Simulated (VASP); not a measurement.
# CaGaSiH in VASP: further runs

CaGaSiH is run at these levels: PBEsol; tasks: single point.

Everything below comes from runs of VASP 6.6.1. Logs are shortened: lines on timing, memory, paths and dates and some standing lists are left out, and cuts for length are marked.

**1. The cell of the first run**

The structure is trigonal, space group P3m1 (No. 156). Conventional cell: a = 4.026 Å, b = 4.026 Å, c = 4.402 Å, α = 90.00°, β = 90.00°, γ = 120.00°. Within 3.1 Å of Ca (site symmetry 3m) lie 3 H at 2.37 Å and 3 Si at 3.00 Å and 3 Ga at 3.09 Å. Within 2.1 Å of Ga (site symmetry 3m) lie 1 H at 1.57 Å. Within 3.1 Å of Si (site symmetry 3m) lie 3 Ga at 2.37 Å and 3 Ca at 3.00 Å and 3 H at 3.09 Å. Within 2.1 Å of H (site symmetry 3m) lie 1 Ga at 1.57 Å.

**2. Single point, PBEsol (strained)**

Contents of INCAR:

```
  PREC = Accurate
  ENCUT = 520
  EDIFF = 1E-7
  ISMEAR = 0
  SIGMA = 0.05
  LREAL = False
  LASPH = True
  NELM = 100
  ALGO = Normal
  ISIF = 2
  LWAVE = False
  LCHARG = False
  GGA = PS
  NBANDS = 22
```

Contents of KPOINTS:

```
Automatic mesh
0
Gamma
  12 12 8
```

Contents of POSCAR:

```
CaGaSiH
1.0
    4.0264620991      0.0000000000      0.0000000000
   -2.0132310495      3.4870184652      0.0000000000
    0.0000000000      0.0000000000      4.4017797600
Ca Ga Si H
1 1 1 1
Direct
    0.3333333333      0.6666666667      0.0131732520
    0.0000000000      0.0000000000      0.5502204137
    0.6666666667      0.3333333333      0.4444786344
    0.0000000000      0.0000000000      0.9076277000
```

Potentials or basis: VASP PAW PBE potentials, release 64 (Ca_sv, Ga_d, Si, H).

The run is started by

```
cat potpaw_PBE.64/Ca_sv/POTCAR potpaw_PBE.64/Ga_d/POTCAR potpaw_PBE.64/Si/POTCAR potpaw_PBE.64/H/POTCAR > POTCAR
mpirun -np 1 vasp_std > vasp.out
```

OUTCAR:

```text
PREC = Accurate
   ENCUT = 520
   EDIFF = 1E-7
   ISMEAR = 0
   LREAL = False
   LASPH = True
   NELM = 100
   ISIF = 2
   GGA = PS

 ion  position               nearest neighbor table
   1  0.333  0.667  0.013-   3 3.00   3 3.00   3 3.00
   2  0.000  0.000  0.550-   4 1.57   3 2.37   3 2.37   3 2.37
   3  0.667  0.333  0.444-   2 2.37   2 2.37   2 2.37   1 3.00   1 3.00   1 3.00
   4  0.000  0.000  0.908-   2 1.57

  LATTYP: Found a hexagonal cell.
 ALAT       =     4.0264620991
 C/A-ratio  =     1.0932127639

  Lattice vectors:

 A1 = (   4.0264620991,   0.0000000000,   0.0000000000)
 A2 = (  -2.0132310495,   3.4870184652,   0.0000000000)
 A3 = (   0.0000000000,   0.0000000000,   4.4017797600)

Analysis of symmetry for initial positions (statically):
=====================================================================
 Subroutine PRICEL returns:
 Original cell was already a primitive cell.

 Routine SETGRP: Setting up the symmetry group for a
 hexagonal supercell.

 Subroutine GETGRP returns: Found  6 space group operations
 (whereof  6 operations were pure point group operations)
 out of a pool of 24 trial point group operations.

The static configuration has the point symmetry C_3v.

Analysis of symmetry for dynamics (positions and initial velocities):
=====================================================================
 Subroutine PRICEL returns:
 Original cell was already a primitive cell.

 Routine SETGRP: Setting up the symmetry group for a
 hexagonal supercell.

 Subroutine GETGRP returns: Found  6 space group operations
 (whereof  6 operations were pure point group operations)
 out of a pool of 24 trial point group operations.

The dynamic configuration has the point symmetry C_3v.

 Subroutine INISYM returns: Found  6 space group operations
 (whereof  6 operations are pure point group operations),
 and found     1 'primitive' translations

----------------------------------------------------------------------------------------

                                     Primitive cell

  volume of cell :      61.8025

  direct lattice vectors                    reciprocal lattice vectors
     4.026462099  0.000000000  0.000000000     0.248356988  0.143388974  0.000000000
    -2.013231049  3.487018465  0.000000000     0.000000000  0.286777948  0.000000000
     0.000000000  0.000000000  4.401779760     0.000000000  0.000000000  0.227180835

  length of vectors
     4.026462099  4.026462099  4.401779760     0.286777948  0.286777948  0.227180835

  position of ions in fractional coordinates (direct lattice)
     0.333333333  0.666666667  0.013173252
     0.000000000  0.000000000  0.550220414
     0.666666667  0.333333333  0.444478634
     0.000000000  0.000000000  0.907627700

  ion indices of the primitive-cell ions
   primitive index   ion index
                 1           1
                 2           2
                 3           3
                 4           4

----------------------------------------------------------------------------------------

 KPOINTS: Automatic mesh

Automatic generation of k-mesh.
 Grid dimensions read from file:
 generate k-points for:   12   12    8

 Generating k-lattice:

  Cartesian coordinates                     Fractional coordinates (reciprocal lattice)
     0.020696416  0.011949081  0.000000000     0.083333333 -0.000000000  0.000000000
     0.000000000  0.023898162  0.000000000     0.000000000  0.083333333  0.000000000
     0.000000000  0.000000000  0.028397604     0.000000000  0.000000000  0.125000000

  Length of vectors
     0.023898162  0.023898162  0.028397604

  Shift w.r.t. Gamma in fractional coordinates (k-lattice)
     0.000000000  0.000000000  0.000000000

 Subroutine IBZKPT returns following result:
 ===========================================

 Found    131 irreducible k-points:

 Following reciprocal coordinates:
            Coordinates               Weight
  0.000000  0.000000  0.000000      1.000000
  0.083333 -0.000000  0.000000      6.000000
  0.166667  0.000000  0.000000      6.000000
  0.250000  0.000000  0.000000      6.000000
  0.333333  0.000000  0.000000      6.000000
  0.416667  0.000000  0.000000      6.000000
[... 16 lines left out ...]
  0.166667  0.000000  0.125000      6.000000
  0.000000  0.166667  0.125000      6.000000
 [... further k-points ...]
   k-points           NKPTS =    131   k-points in BZ     NKDIM =    131   number of bands    NBANDS=     22
   number of dos      NEDOS =    301   number of ions     NIONS =      4
   total plane-waves  NPLWV =  32400
   dimension x,y,z NGX =    30 NGY =   30 NGZ =   36
   dimension x,y,z NGXF=    60 NGYF=   60 NGZF=   72
   ions per type =               1   1   1   1
   NGX,Y,Z   is equivalent  to a cutoff of  12.39, 12.39, 13.60 a.u.
   NGXF,Y,Z  is equivalent  to a cutoff of  24.77, 24.77, 27.19 a.u.
 SYSTEM =  unknown system
   PREC   = accura    normal or accurate (medium, high low for compatibility)
   ISTART =      0    job   : 0-new  1-cont  2-samecut
   ICHARG =      2    charge: 1-file 2-atom 10-const
   ISPIN  =      1    spin polarized calculation?
   LNONCOLLINEAR =      F non collinear calculations
   LSORBIT =      F    spin-orbit coupling
   LASPH  =      T    aspherical Exc in radial PAW
   ENCUT  =  520.0 eV  38.22 Ry    6.18 a.u.   7.49  7.49  8.18*2*pi/ulx,y,z
   NELM   =    100;   NELMIN=  2; NELMDL= -5     # of ELM steps
   EDIFF  = 0.1E-06   stopping-criterion for ELM
   LREAL  =      F    real-space projection
   EDIFFG = 0.1E-05   stopping-criterion for IOM
   NSW    =      0    number of steps for IOM
   IBRION =     -1    ionic relax: 0-MD 1-quasi-New 2-CG
   NFREE  =      0    steps in history (QN), initial steepest desc. (CG)
   ISIF   =      2    stress and relaxation
   ISYM   =      2    0-nonsym 1-usesym 2-fastsym
   POTIM  = 0.5000    time-step for ionic-motion
   TEBEG  =    0.0;   TEEND  =   0.0 temperature during run
   PSTRESS=    0.0 pullay stress
   NELECT =      28.0000    total number of electrons
   NUPDOWN=      -1.0000    fix difference up-down
   EMIN   =  10.00;   EMAX   =-10.00  energy-range for DOS
   EFERMI =   0.00;   METHOD = LEGACY
   ISMEAR =     0;   SIGMA  =   0.05  broadening in eV -4-tet -1-fermi 0-gaus
   EFERMI_NEDOS =   21; number of points for ismear=-14 and -15
   IALGO  =     38    algorithm
   IMIX   =      4    mixing-type and parameters
     AMIX     =   0.40;   BMIX     =  1.00
     AMIX_MAG =   1.60;   BMIX_MAG =  1.00
  volume/ion in A,a.u.               =      15.45       104.27
  Fermi-wavevector in a.u.,A,eV,Ry     =   1.257358  2.376061 21.510103  1.580948
  Thomas-Fermi vector in A             =   2.391020
   LORBIT       =      0    0 simple, 1 ext, 2 COOP (PROOUT), +10 PAW based schemes
   GGA     = PS    functional components
   LHFCALC =     F    Hartree Fock is set to
   AEXX    =    0.0000 exact exchange contribution
   IVDW    =     0    specifies the selected vdW correction
   LEPSILON=     F    determine dielectric tensor
   LRPA    =     F    only Hartree local field effects (RPA)
 non-spin polarized calculation
 Gauss-broadening in eV      SIGMA  =   0.05
  energy-cutoff  :      520.00
  volume of cell :       61.80
 maximum number of plane-waves:      1684
 NGX is ok and might be reduce to    30
   NGX = 15   NGY = 15   NGZ = 17

 number of electron      27.9999993 magnetization

 Free energy of the ion-electron system (eV)
  ---------------------------------------------------
  ext. energy  EPLUGINS =         0.00000000
  ---------------------------------------------------
  free energy    TOTEN  =       -16.04279409 eV

  energy without entropy =      -16.04263888  energy(sigma->0) =      -16.04271648

 E-fermi :   5.6436     XC(G=0): -10.4152

 val. band max:        5.6373305028   @ k =   0.5000   0.0000   0.0000
 cond. band min:       5.7336873899   @ k =   0.4167   0.0000   0.1250
 fundamental gap:      0.0963568871
 Fermi energy:         5.6435540496

 k-point     1 :       0.0000    0.0000    0.0000
  band No.  band energies     occupation
      1     -35.0796      2.00000
      2     -16.2848      2.00000
      3     -16.1507      2.00000
      4     -16.1507      2.00000
      5      -9.7078      2.00000
      6      -9.5972      2.00000
[... 14 lines left out ...]
     21       9.8406      0.00000
     22       9.8406      0.00000

 k-point     2 :       0.0833   -0.0000    0.0000
  band No.  band energies     occupation
      1     -35.0791      2.00000
      2     -16.2836      2.00000
      3     -16.1594      2.00000
      4     -16.1524      2.00000
      5      -9.7059      2.00000
      6      -9.5983      2.00000
[... 14 lines left out ...]
     21      10.0845      0.00000
     22      10.2311      0.00000

 k-point     3 :       0.1667    0.0000    0.0000
  band No.  band energies     occupation
      1     -35.0776      2.00000
      2     -16.2803      2.00000
      3     -16.1830      2.00000
      4     -16.1571      2.00000
      5      -9.7010      2.00000
      6      -9.6015      2.00000
[... 14 lines left out ...]
     21      10.6890      0.00000
     22      10.7666      0.00000

 k-point     4 :       0.2500    0.0000    0.0000
  band No.  band energies     occupation
      1     -35.0755      2.00000
      2     -16.2758      2.00000
      3     -16.2148      2.00000
      4     -16.1635      2.00000
      5      -9.6945      2.00000
      6      -9.6058      2.00000
[... 14 lines left out ...]
     21      11.2122      0.00000
     22      11.7733      0.00000

 k-point     5 :       0.3333    0.0000    0.0000
  band No.  band energies     occupation
      1     -35.0735      2.00000
      2     -16.2715      2.00000
      3     -16.2461      2.00000
      4     -16.1699      2.00000
      5      -9.6886      2.00000
      6      -9.6099      2.00000
[... 14 lines left out ...]
     21      11.7242      0.00000
     22      12.1817      0.00000

 k-point     6 :       0.4167    0.0000    0.0000
  band No.  band energies     occupation
      1     -35.0720      2.00000
      2     -16.2708      2.00000
      3     -16.2662      2.00000
      4     -16.1745      2.00000
      5      -9.6846      2.00000
      6      -9.6127      2.00000
[... 14 lines left out ...]
     21      11.9238      0.00000
     22      13.1754      0.00000

 k-point     7 :       0.5000    0.0000    0.0000
  band No.  band energies     occupation
      1     -35.0714      2.00000
      2     -16.2777      2.00000
      3     -16.2663      2.00000
      4     -16.1762      2.00000
      5      -9.6833      2.00000
      6      -9.6136      2.00000
[... 324 lines left out ...]
      6      -9.5975      2.00000
[... 14 lines left out ...]
     21      10.0251      0.00000
     22      10.0251      0.00000

 k-point    21 :       0.0833   -0.0000    0.1250
  band No.  band energies     occupation
      1     -35.0789      2.00000
      2     -16.2906      2.00000
      3     -16.1589      2.00000
      4     -16.1520      2.00000
      5      -9.7026      2.00000
      6      -9.5984      2.00000
[... 14 lines left out ...]
     21      10.2436      0.00000
     22      10.3248      0.00000

 k-point    22 :       0.0000    0.0833    0.1250
  band No.  band energies     occupation
      1     -35.0789      2.00000
      2     -16.2906      2.00000
      3     -16.1589      2.00000
      4     -16.1520      2.00000
      5      -9.7026      2.00000
      6      -9.5990      2.00000
[... 14 lines left out ...]
     21       9.8287      0.00000
     22      10.7663      0.00000

 k-point    23 :       0.1667    0.0000    0.1250
  band No.  band energies     occupation
      1     -35.0774      2.00000
      2     -16.2870      2.00000
      3     -16.1822      2.00000
      4     -16.1567      2.00000
      5      -9.6976      2.00000
      6      -9.6012      2.00000
[... 14 lines left out ...]
     21      10.4783      0.00000
     22      10.9509      0.00000

 k-point    24 :       0.0000    0.1667    0.1250
  band No.  band energies     occupation
      1     -35.0774      2.00000
      2     -16.2869      2.00000
      3     -16.1822      2.00000
      4     -16.1567      2.00000
      5      -9.6976      2.00000
      6      -9.6023      2.00000
[... 14 lines left out ...]
     21      10.2277      0.00000
     22      11.3530      0.00000

 [... further k-points ...]
[... 5 lines left out ...]
  --------------------------------------------------------------------------------------
  -------------------------------------------------------------------------------------
  Total        1.4100279      1.4100279      3.3518341      0.0000000      0.0000000      0.0000000
  in kB       36.5537650     36.5537650     86.8934264      0.0000000      0.0000000      0.0000000
  external PRESSURE =      53.3336521 kB  Pullay stress =       0.0000000 kB

 VOLUME and BASIS-vectors are now :
 -----------------------------------------------------------------------------
  energy-cutoff  :      520.00
  volume of cell :       61.80
      direct lattice vectors                 reciprocal lattice vectors
     4.026462099  0.000000000  0.000000000     0.248356988  0.143388974  0.000000000
    -2.013231049  3.487018465  0.000000000     0.000000000  0.286777948  0.000000000
     0.000000000  0.000000000  4.401779760     0.000000000  0.000000000  0.227180835

 POSITION                                       TOTAL-FORCE (eV/Angst)
 -----------------------------------------------------------------------------------
     -0.00000      2.32468      0.05799         0.000000      0.000000     -0.256676
      0.00000      0.00000      2.42195        -0.000000     -0.000000     -0.799275
      2.01323      1.16234      1.95650        -0.000000     -0.000000     -0.280946
      0.00000      0.00000      3.99518        -0.000000     -0.000000      1.336898
 -----------------------------------------------------------------------------------
    total drift:                                0.000000      0.000000     -0.000113

  FREE ENERGIE OF THE ION-ELECTRON SYSTEM (eV)
  ---------------------------------------------------
  free  energy   TOTEN  =       -16.0427940864 eV

  energy  without entropy=      -16.0426388789  energy(sigma->0) =      -16.04271648
```

Run time: 79 s. Hardware: 1 thread of AMD EPYC 9R45 (Zen 5), shared host; peak memory 0.3 GiB.

What came out:

* Free energy: -16.0428 eV
* Pressure: 5.3 GPa
* Largest force: 1.337 eV/Å
* Band gap on the k mesh: zero (bands 14 and 15 overlap by 0.21 eV)

Forces in eV/Å, atoms in the order of the input:
```
Ca   0.000  0.000 -0.257
Ga   0.000  0.000 -0.799
Si   0.000  0.000 -0.281
H    0.000  0.000  1.337
```

Caveat: the cell differs from its parent crystal (strained); the stress differs along the axes, from 4 to 9 GPa; the PAW data sets were made with another functional, which shifts forces and pressure a little.

**3. Single point, PBEsol (atoms moved at random and the cell strained at random)**

Contents of INCAR:

```
PREC = Accurate
ENCUT = 520
EDIFF = 1E-7
ISMEAR = 0
SIGMA = 0.05
LREAL = False
LASPH = True
NELM = 100
ALGO = Normal
ISIF = 2
LWAVE = False
LCHARG = False
GGA = PS
NBANDS = 22
```

KPOINTS is that of step 2.

Contents of POSCAR:

```
CaGaSiH
1.0
    4.0404945772      0.0078549149      0.0090822453
   -2.0134447328      3.5018688962     -0.0212995024
    0.0105734160     -0.0225280440      4.7440345680
Ca Ga Si H
1 1 1 1
Direct
    0.3323689057      0.6713717218      0.0020870076
   -0.0002334499      0.0055461507      0.5587694297
    0.6623769018      0.3260541869      0.4353964811
    0.0054900866     -0.0029720594      0.9192470815
```

Potentials or basis: VASP PAW PBE potentials, release 64 (Ca_sv, Ga_d, Si, H).

The run is started by

```
cat potpaw_PBE.64/Ca_sv/POTCAR potpaw_PBE.64/Ga_d/POTCAR potpaw_PBE.64/Si/POTCAR potpaw_PBE.64/H/POTCAR > POTCAR
mpirun -np 1 vasp_std > vasp.out
```

It took 6.9 min on 1 thread of AMD EPYC 9R45 (Zen 5), shared host; peak memory 0.92 GiB.

It converged, with:

- Free energy: -16.1841 eV
- Pressure: -0.1 GPa
- Largest force: 0.413 eV/Å
- Band gap on the k mesh: 0.13 eV (least direct gap 1.18 eV)

Forces in eV/Å, atoms in the order of the input:
```
Ca   0.061 -0.066 -0.038
Ga   0.105 -0.372 -0.146
Si  -0.078  0.403 -0.042
H   -0.088  0.035  0.227
```

Stress tensor (GPa, compression positive):
```
 0.72 -0.34 -0.10
-0.34 -0.40  0.02
-0.10  0.02 -0.77
```

Levels at points of the mesh, in eV from the valence-band top:
| k point | band 10 | band 11 | band 12 | band 13 | band 14 | band 15 | band 16 | band 17 | band 18 | band 19 |
| --- | --- | --- | --- | --- | --- | --- | --- | --- | --- | --- |
| (0.00, 0.00, 0.00) | -10.89 | -4.88 | -2.36 | -0.93 | -0.76 | 1.13 | 2.75 | 3.05 | 3.44 | 3.46 |
| (0.50, 0.00, 0.00) | -8.63 | -7.43 | -3.61 | -2.04 | -1.11 | 0.16 | 1.39 | 2.29 | 2.54 | 4.26 |
| (0.00, 0.50, 0.00) | -8.72 | -7.28 | -3.63 | -2.10 | -1.20 | 0.13 | 1.48 | 2.38 | 2.57 | 4.26 |
| (0.50, 0.50, 0.00) | -8.60 | -7.43 | -3.64 | -2.07 | -1.04 | 0.14 | 1.37 | 2.23 | 2.50 | 4.28 |
| (0.00, 0.00, 0.50) | -10.29 | -7.02 | -0.38 | -0.18 | 0.00 | 1.30 | 1.43 | 1.64 | 2.28 | 2.35 |
| (0.50, 0.00, 0.50) | -8.44 | -6.91 | -5.09 | -2.34 | -2.26 | 1.17 | 2.51 | 3.59 | 4.29 | 4.45 |
| (0.00, 0.50, 0.50) | -8.53 | -6.78 | -5.05 | -2.32 | -2.28 | 1.08 | 2.48 | 3.55 | 4.27 | 4.46 |
| (0.50, 0.50, 0.50) | -8.41 | -6.90 | -5.10 | -2.32 | -2.29 | 1.13 | 2.48 | 3.61 | 4.33 | 4.41 |

Caveat: the cell differs from its parent crystal (atoms moved at random and the cell strained at random); the PAW data sets were made with another functional, which shifts forces and pressure a little. A k mesh can miss the band edges.

The gap in the log of VASP goes by the Fermi energy; the results here count the filled bands.